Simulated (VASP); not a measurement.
# CaCu2Si2 (I4/mmm) in VASP: single point with PBEsol

Aim: the single point of CaCu2Si2 with PBEsol.

Program: VASP 6.6.1. These are calculated values, not measurements. Logs are shortened: lines on timing, memory, paths and dates and some standing lists are left out, and cuts for length are marked.

## Step 1: The cell of the first run

The structure is tetragonal, space group I4/mmm (No. 139). Conventional cell: a = 4.003 Å, b = 4.003 Å, c = 9.816 Å, α = 90.00°, β = 90.00°, γ = 90.00°. Ca (site symmetry 4/mmm) has 10 Si at 3.07 to 3.73 Å and 8 Cu at 3.17 Å and 4 Ca at 4.00 Å within 4.1 Å. Si (site symmetry 4mm) has 1 Si at 2.36 Å and 4 Cu at 2.37 Å and 4 Ca at 3.07 Å within 3.1 Å. Within 3.2 Å of Cu (site symmetry -4m2) lie 4 Si at 2.37 Å and 4 Cu at 2.83 Å and 4 Ca at 3.17 Å.

## Step 2: Single point, PBEsol

INCAR reads:

```
PREC = Accurate
ENCUT = 820
EDIFF = 1E-6
ISMEAR = 0
SIGMA = 0.1
LREAL = F
LASPH = T
NELM = 120
ALGO = Normal
ISIF = 2
LWAVE = F
LCHARG = F
GGA = PS
NBANDS = 36
GGA_COMPAT = F
```

KPOINTS reads:

```
regular mesh
0
Gamma
  12 12 12
```

POSCAR reads:

```
CaCu2Si2
1.0
   -2.0017234911      2.0017234911      4.9079458639
    2.0017234911     -2.0017234911      4.9079458639
    2.0017234911      2.0017234911     -4.9079458639
Ca Si Cu
1 2 2
Direct
    0.0000000000      0.0000000000      0.0000000000
    0.3796336047      0.3796336047      0.0000000000
    0.6203663953      0.6203663953      0.0000000000
    0.7500000000      0.2500000000      0.5000000000
    0.2500000000      0.7500000000      0.5000000000
```

Potentials or basis: VASP PAW PBE potentials, release 64 (Ca_sv, Si, Cu_sv_GW).

The run is started by

```console
$ cat potpaw_PBE.64/Ca_sv/POTCAR potpaw_PBE.64/Si/POTCAR potpaw_PBE.64/Cu_sv_GW/POTCAR > POTCAR
$ mpirun -np 1 vasp_std > vasp.out
```

OUTCAR:

```text
PREC = Accurate
   ENCUT = 820
   EDIFF = 1E-6
   ISMEAR = 0
   LREAL = F
   LASPH = T
   NELM = 120
   ISIF = 2
   GGA = PS

 ion  position               nearest neighbor table
   1  0.000  0.000  0.000-   3 3.07   3 3.07   3 3.07   2 3.07   3 3.07   2 3.07   2 3.07   2 3.07

   2  0.380  0.380  0.000-   3 2.36   5 2.37   4 2.37   4 2.37   5 2.37   1 3.07   1 3.07   1 3.07
                             1 3.07
   3  0.620  0.620  0.000-   2 2.36   4 2.37   5 2.37   4 2.37   5 2.37   1 3.07   1 3.07   1 3.07
                             1 3.07
   4  0.750  0.250  0.500-   2 2.37   3 2.37   2 2.37   3 2.37
   5  0.250  0.750  0.500-   2 2.37   3 2.37   2 2.37   3 2.37

  LATTYP: Found a body centered tetragonal cell.
 ALAT       =     4.0034469822
 C/A-ratio  =     2.4518600525

  Lattice vectors:

 A1 = (  -2.0017234911,   2.0017234911,   4.9079458639)
 A2 = (   2.0017234911,  -2.0017234911,   4.9079458639)
 A3 = (   2.0017234911,   2.0017234911,  -4.9079458639)

Analysis of symmetry for initial positions (statically):
=====================================================================
 Subroutine PRICEL returns:
 Original cell was already a primitive cell.

 Routine SETGRP: Setting up the symmetry group for a
 body centered tetragonal supercell.

 Subroutine GETGRP returns: Found 16 space group operations
 (whereof 16 operations were pure point group operations)
 out of a pool of 16 trial point group operations.

The static configuration has the point symmetry D_4h.

Analysis of symmetry for dynamics (positions and initial velocities):
=====================================================================
 Subroutine PRICEL returns:
 Original cell was already a primitive cell.

 Routine SETGRP: Setting up the symmetry group for a
 body centered tetragonal supercell.

 Subroutine GETGRP returns: Found 16 space group operations
 (whereof 16 operations were pure point group operations)
 out of a pool of 16 trial point group operations.

The dynamic configuration has the point symmetry D_4h.

 Subroutine INISYM returns: Found 16 space group operations
 (whereof 16 operations are pure point group operations),
 and found     1 'primitive' translations

----------------------------------------------------------------------------------------

                                     Primitive cell

  volume of cell :      78.6625

[... 90 lines left out ...]
   LSORBIT =      F    spin-orbit coupling
   LASPH  =      T    aspherical Exc in radial PAW
   ENCUT  =  820.0 eV  60.27 Ry    7.76 a.u.  13.23 13.23 13.23*2*pi/ulx,y,z
   NELM   =    120;   NELMIN=  2; NELMDL= -5     # of ELM steps
   EDIFF  = 0.1E-05   stopping-criterion for ELM
   LREAL  =      F    real-space projection
   EDIFFG = 0.1E-04   stopping-criterion for IOM
   NSW    =      0    number of steps for IOM
   IBRION =     -1    ionic relax: 0-MD 1-quasi-New 2-CG
   NFREE  =      0    steps in history (QN), initial steepest desc. (CG)
   ISIF   =      2    stress and relaxation
   ISYM   =      2    0-nonsym 1-usesym 2-fastsym
   POTIM  = 0.5000    time-step for ionic-motion
   TEBEG  =    0.0;   TEEND  =   0.0 temperature during run
   PSTRESS=    0.0 pullay stress
   NELECT =      56.0000    total number of electrons
   NUPDOWN=      -1.0000    fix difference up-down
   EMIN   =  10.00;   EMAX   =-10.00  energy-range for DOS
   EFERMI =   0.00;   METHOD = LEGACY
   ISMEAR =     0;   SIGMA  =   0.10  broadening in eV -4-tet -1-fermi 0-gaus
   EFERMI_NEDOS =   21; number of points for ismear=-14 and -15
   IALGO  =     38    algorithm
   IMIX   =      4    mixing-type and parameters
     AMIX     =   0.40;   BMIX     =  1.00
     AMIX_MAG =   1.60;   BMIX_MAG =  1.00
  volume/ion in A,a.u.               =      15.73       106.17
  Fermi-wavevector in a.u.,A,eV,Ry     =   1.461778  2.762361 29.072875  2.136796
  Thomas-Fermi vector in A             =   2.578070
   LORBIT       =      0    0 simple, 1 ext, 2 COOP (PROOUT), +10 PAW based schemes
   GGA     = PS    functional components
   LHFCALC =     F    Hartree Fock is set to
   AEXX    =    0.0000 exact exchange contribution
   IVDW    =     0    specifies the selected vdW correction
   LEPSILON=     F    determine dielectric tensor
   LRPA    =     F    only Hartree local field effects (RPA)
 non-spin polarized calculation
 Gauss-broadening in eV      SIGMA  =   0.10
  energy-cutoff  :      820.00
  volume of cell :       78.66
 maximum number of plane-waves:      4226
 NGX is ok and might be reduce to    54
   NGX = 27   NGY = 27   NGZ = 27

 number of electron      55.9999996 magnetization

 Free energy of the ion-electron system (eV)
  ---------------------------------------------------
  ext. energy  EPLUGINS =         0.00000000
  ---------------------------------------------------
  free energy    TOTEN  =       -24.66479877 eV

  energy without entropy =      -24.65778869  energy(sigma->0) =      -24.66129373

 E-fermi :   6.7952     XC(G=0): -11.3370

 val. band max:        6.7899183568   @ k =   0.0833   0.0833   0.0833
 cond. band min:       6.8000532349   @ k =   0.1667   0.0833   0.0833
 fundamental gap:      0.0101348780
 Fermi energy:         6.7951739843

 k-point     1 :       0.0000    0.0000    0.0000
  band No.  band energies     occupation
      1    -106.1742      2.00000
      2    -106.1721      2.00000
      3     -63.7056      2.00000
      4     -63.7029      2.00000
      5     -63.6878      2.00000
      6     -63.6878      2.00000
[... 925 lines left out ...]
     35      12.1119      0.00000
     36      13.3289      0.00000

 [... further k-points ...]
[... 5 lines left out ...]
  --------------------------------------------------------------------------------------
  -------------------------------------------------------------------------------------
  Total       -0.1858424     -0.1858424     -0.1900431      0.0000000      0.0000000      0.0000000
  in kB       -3.7851887     -3.7851887     -3.8707461      0.0000000      0.0000000      0.0000000
  external PRESSURE =      -3.8137079 kB  Pullay stress =       0.0000000 kB

 VOLUME and BASIS-vectors are now :
 -----------------------------------------------------------------------------
  energy-cutoff  :      820.00
  volume of cell :       78.66
      direct lattice vectors                 reciprocal lattice vectors
    -2.001723491  2.001723491  4.907945864     0.000000000  0.249784749  0.101875614
     2.001723491 -2.001723491  4.907945864     0.249784749  0.000000000  0.101875614
     2.001723491  2.001723491 -4.907945864     0.249784749  0.249784749  0.000000000

 POSITION                                       TOTAL-FORCE (eV/Angst)
 -----------------------------------------------------------------------------------
      0.00000      0.00000      0.00000        -0.000000     -0.000000     -0.000000
      0.00000      0.00000      3.72644         0.000000      0.000000     -0.004783
      0.00000      0.00000      6.08945         0.000000      0.000000      0.004783
      0.00000      2.00172      2.45397        -0.000000     -0.000000     -0.000000
      2.00172      0.00000      2.45397        -0.000000     -0.000000     -0.000000
 -----------------------------------------------------------------------------------
    total drift:                               -0.000000      0.000000      0.000000

  FREE ENERGIE OF THE ION-ELECTRON SYSTEM (eV)
  ---------------------------------------------------
  free  energy   TOTEN  =       -24.6647987747 eV

  energy  without entropy=      -24.6577886891  energy(sigma->0) =      -24.66129373
```

OSZICAR:

```text
N       E                     dE             d eps       ncg     rms          rms(c)
DAV:   1     0.109548639338E+04    0.10955E+04   -0.42033E+04 18396   0.437E+03
DAV:   2     0.104592454620E+03   -0.99089E+03   -0.95432E+03 18036   0.123E+03
DAV:   3    -0.185865718406E+02   -0.12318E+03   -0.11953E+03 22024   0.500E+02
DAV:   4    -0.302819724363E+02   -0.11695E+02   -0.11583E+02 23336   0.143E+02
DAV:   5    -0.307188465997E+02   -0.43687E+00   -0.43395E+00 20376   0.194E+01    0.242E+01
DAV:   6    -0.404763208166E+02   -0.97575E+01   -0.19523E+02 19224   0.626E+02    0.256E+01
DAV:   7    -0.251543662420E+02    0.15322E+02   -0.58175E+01 19536   0.326E+02    0.858E+00
DAV:   8    -0.246770876313E+02    0.47728E+00   -0.54314E+00 22232   0.711E+01    0.292E+00
DAV:   9    -0.246707651306E+02    0.63225E-02   -0.37334E-01 23112   0.163E+01    0.113E+00
DAV:  10    -0.246651668393E+02    0.55983E-02   -0.37235E-02 22232   0.553E+00    0.454E-01
DAV:  11    -0.246648190719E+02    0.34777E-03   -0.58881E-03 23320   0.234E+00    0.148E-01
DAV:  12    -0.246648182162E+02    0.85562E-06   -0.22240E-04 22040   0.304E-01    0.569E-02
DAV:  13    -0.246647978866E+02    0.20330E-04   -0.85484E-05 19992   0.330E-01    0.209E-02
DAV:  14    -0.246647997336E+02   -0.18470E-05   -0.15070E-05 18160   0.968E-02    0.824E-03
DAV:  15    -0.246647987747E+02    0.95888E-06   -0.24731E-06 11152   0.964E-02
   1 F= -.24664799E+02 E0= -.24661294E+02  d E =-.701009E-02
```

Wall time 49 min (1 thread of Intel Xeon 6975P-C (Granite Rapids), shared host); peak memory 1.1 GiB.

Results:

| Property | Result |
| --- | --- |
| Free energy | -24.6648 eV |
| Pressure | -0.4 GPa |
| Largest force | 0.005 eV/Å |
| Band gap on the k mesh | zero (bands 28 and 29 overlap by 3.09 eV) |

Forces in eV/Å, atoms in the order of the input:
```
Ca   0.000  0.000  0.000
Si   0.000  0.000 -0.005
Si   0.000  0.000  0.005
Cu   0.000  0.000  0.000
Cu   0.000  0.000  0.000
```

Levels at points of the mesh, in eV from the Fermi level:
```csv
k point,band 24,band 25,band 26,band 27,band 28,band 29,band 30,band 31,band 32,band 33
"(0.00, 0.00, 0.00)",-2.84,-2.56,-1.28,-1.28,0.60,1.04,1.04,2.63,3.62,3.99
"(0.50, 0.00, 0.00)",-3.44,-3.16,-2.34,-0.44,0.62,1.53,1.77,3.18,3.34,3.52
"(0.50, 0.50, 0.00)",-3.18,-3.17,-2.41,-2.12,-1.94,-1.10,2.58,3.26,3.77,5.05
"(0.50, 0.50, 0.50)",-2.56,-1.59,-1.59,0.18,0.42,2.50,2.87,2.87,3.43,3.94
```

Caveat: the PAW data sets were made with another functional, which shifts forces and pressure a little.
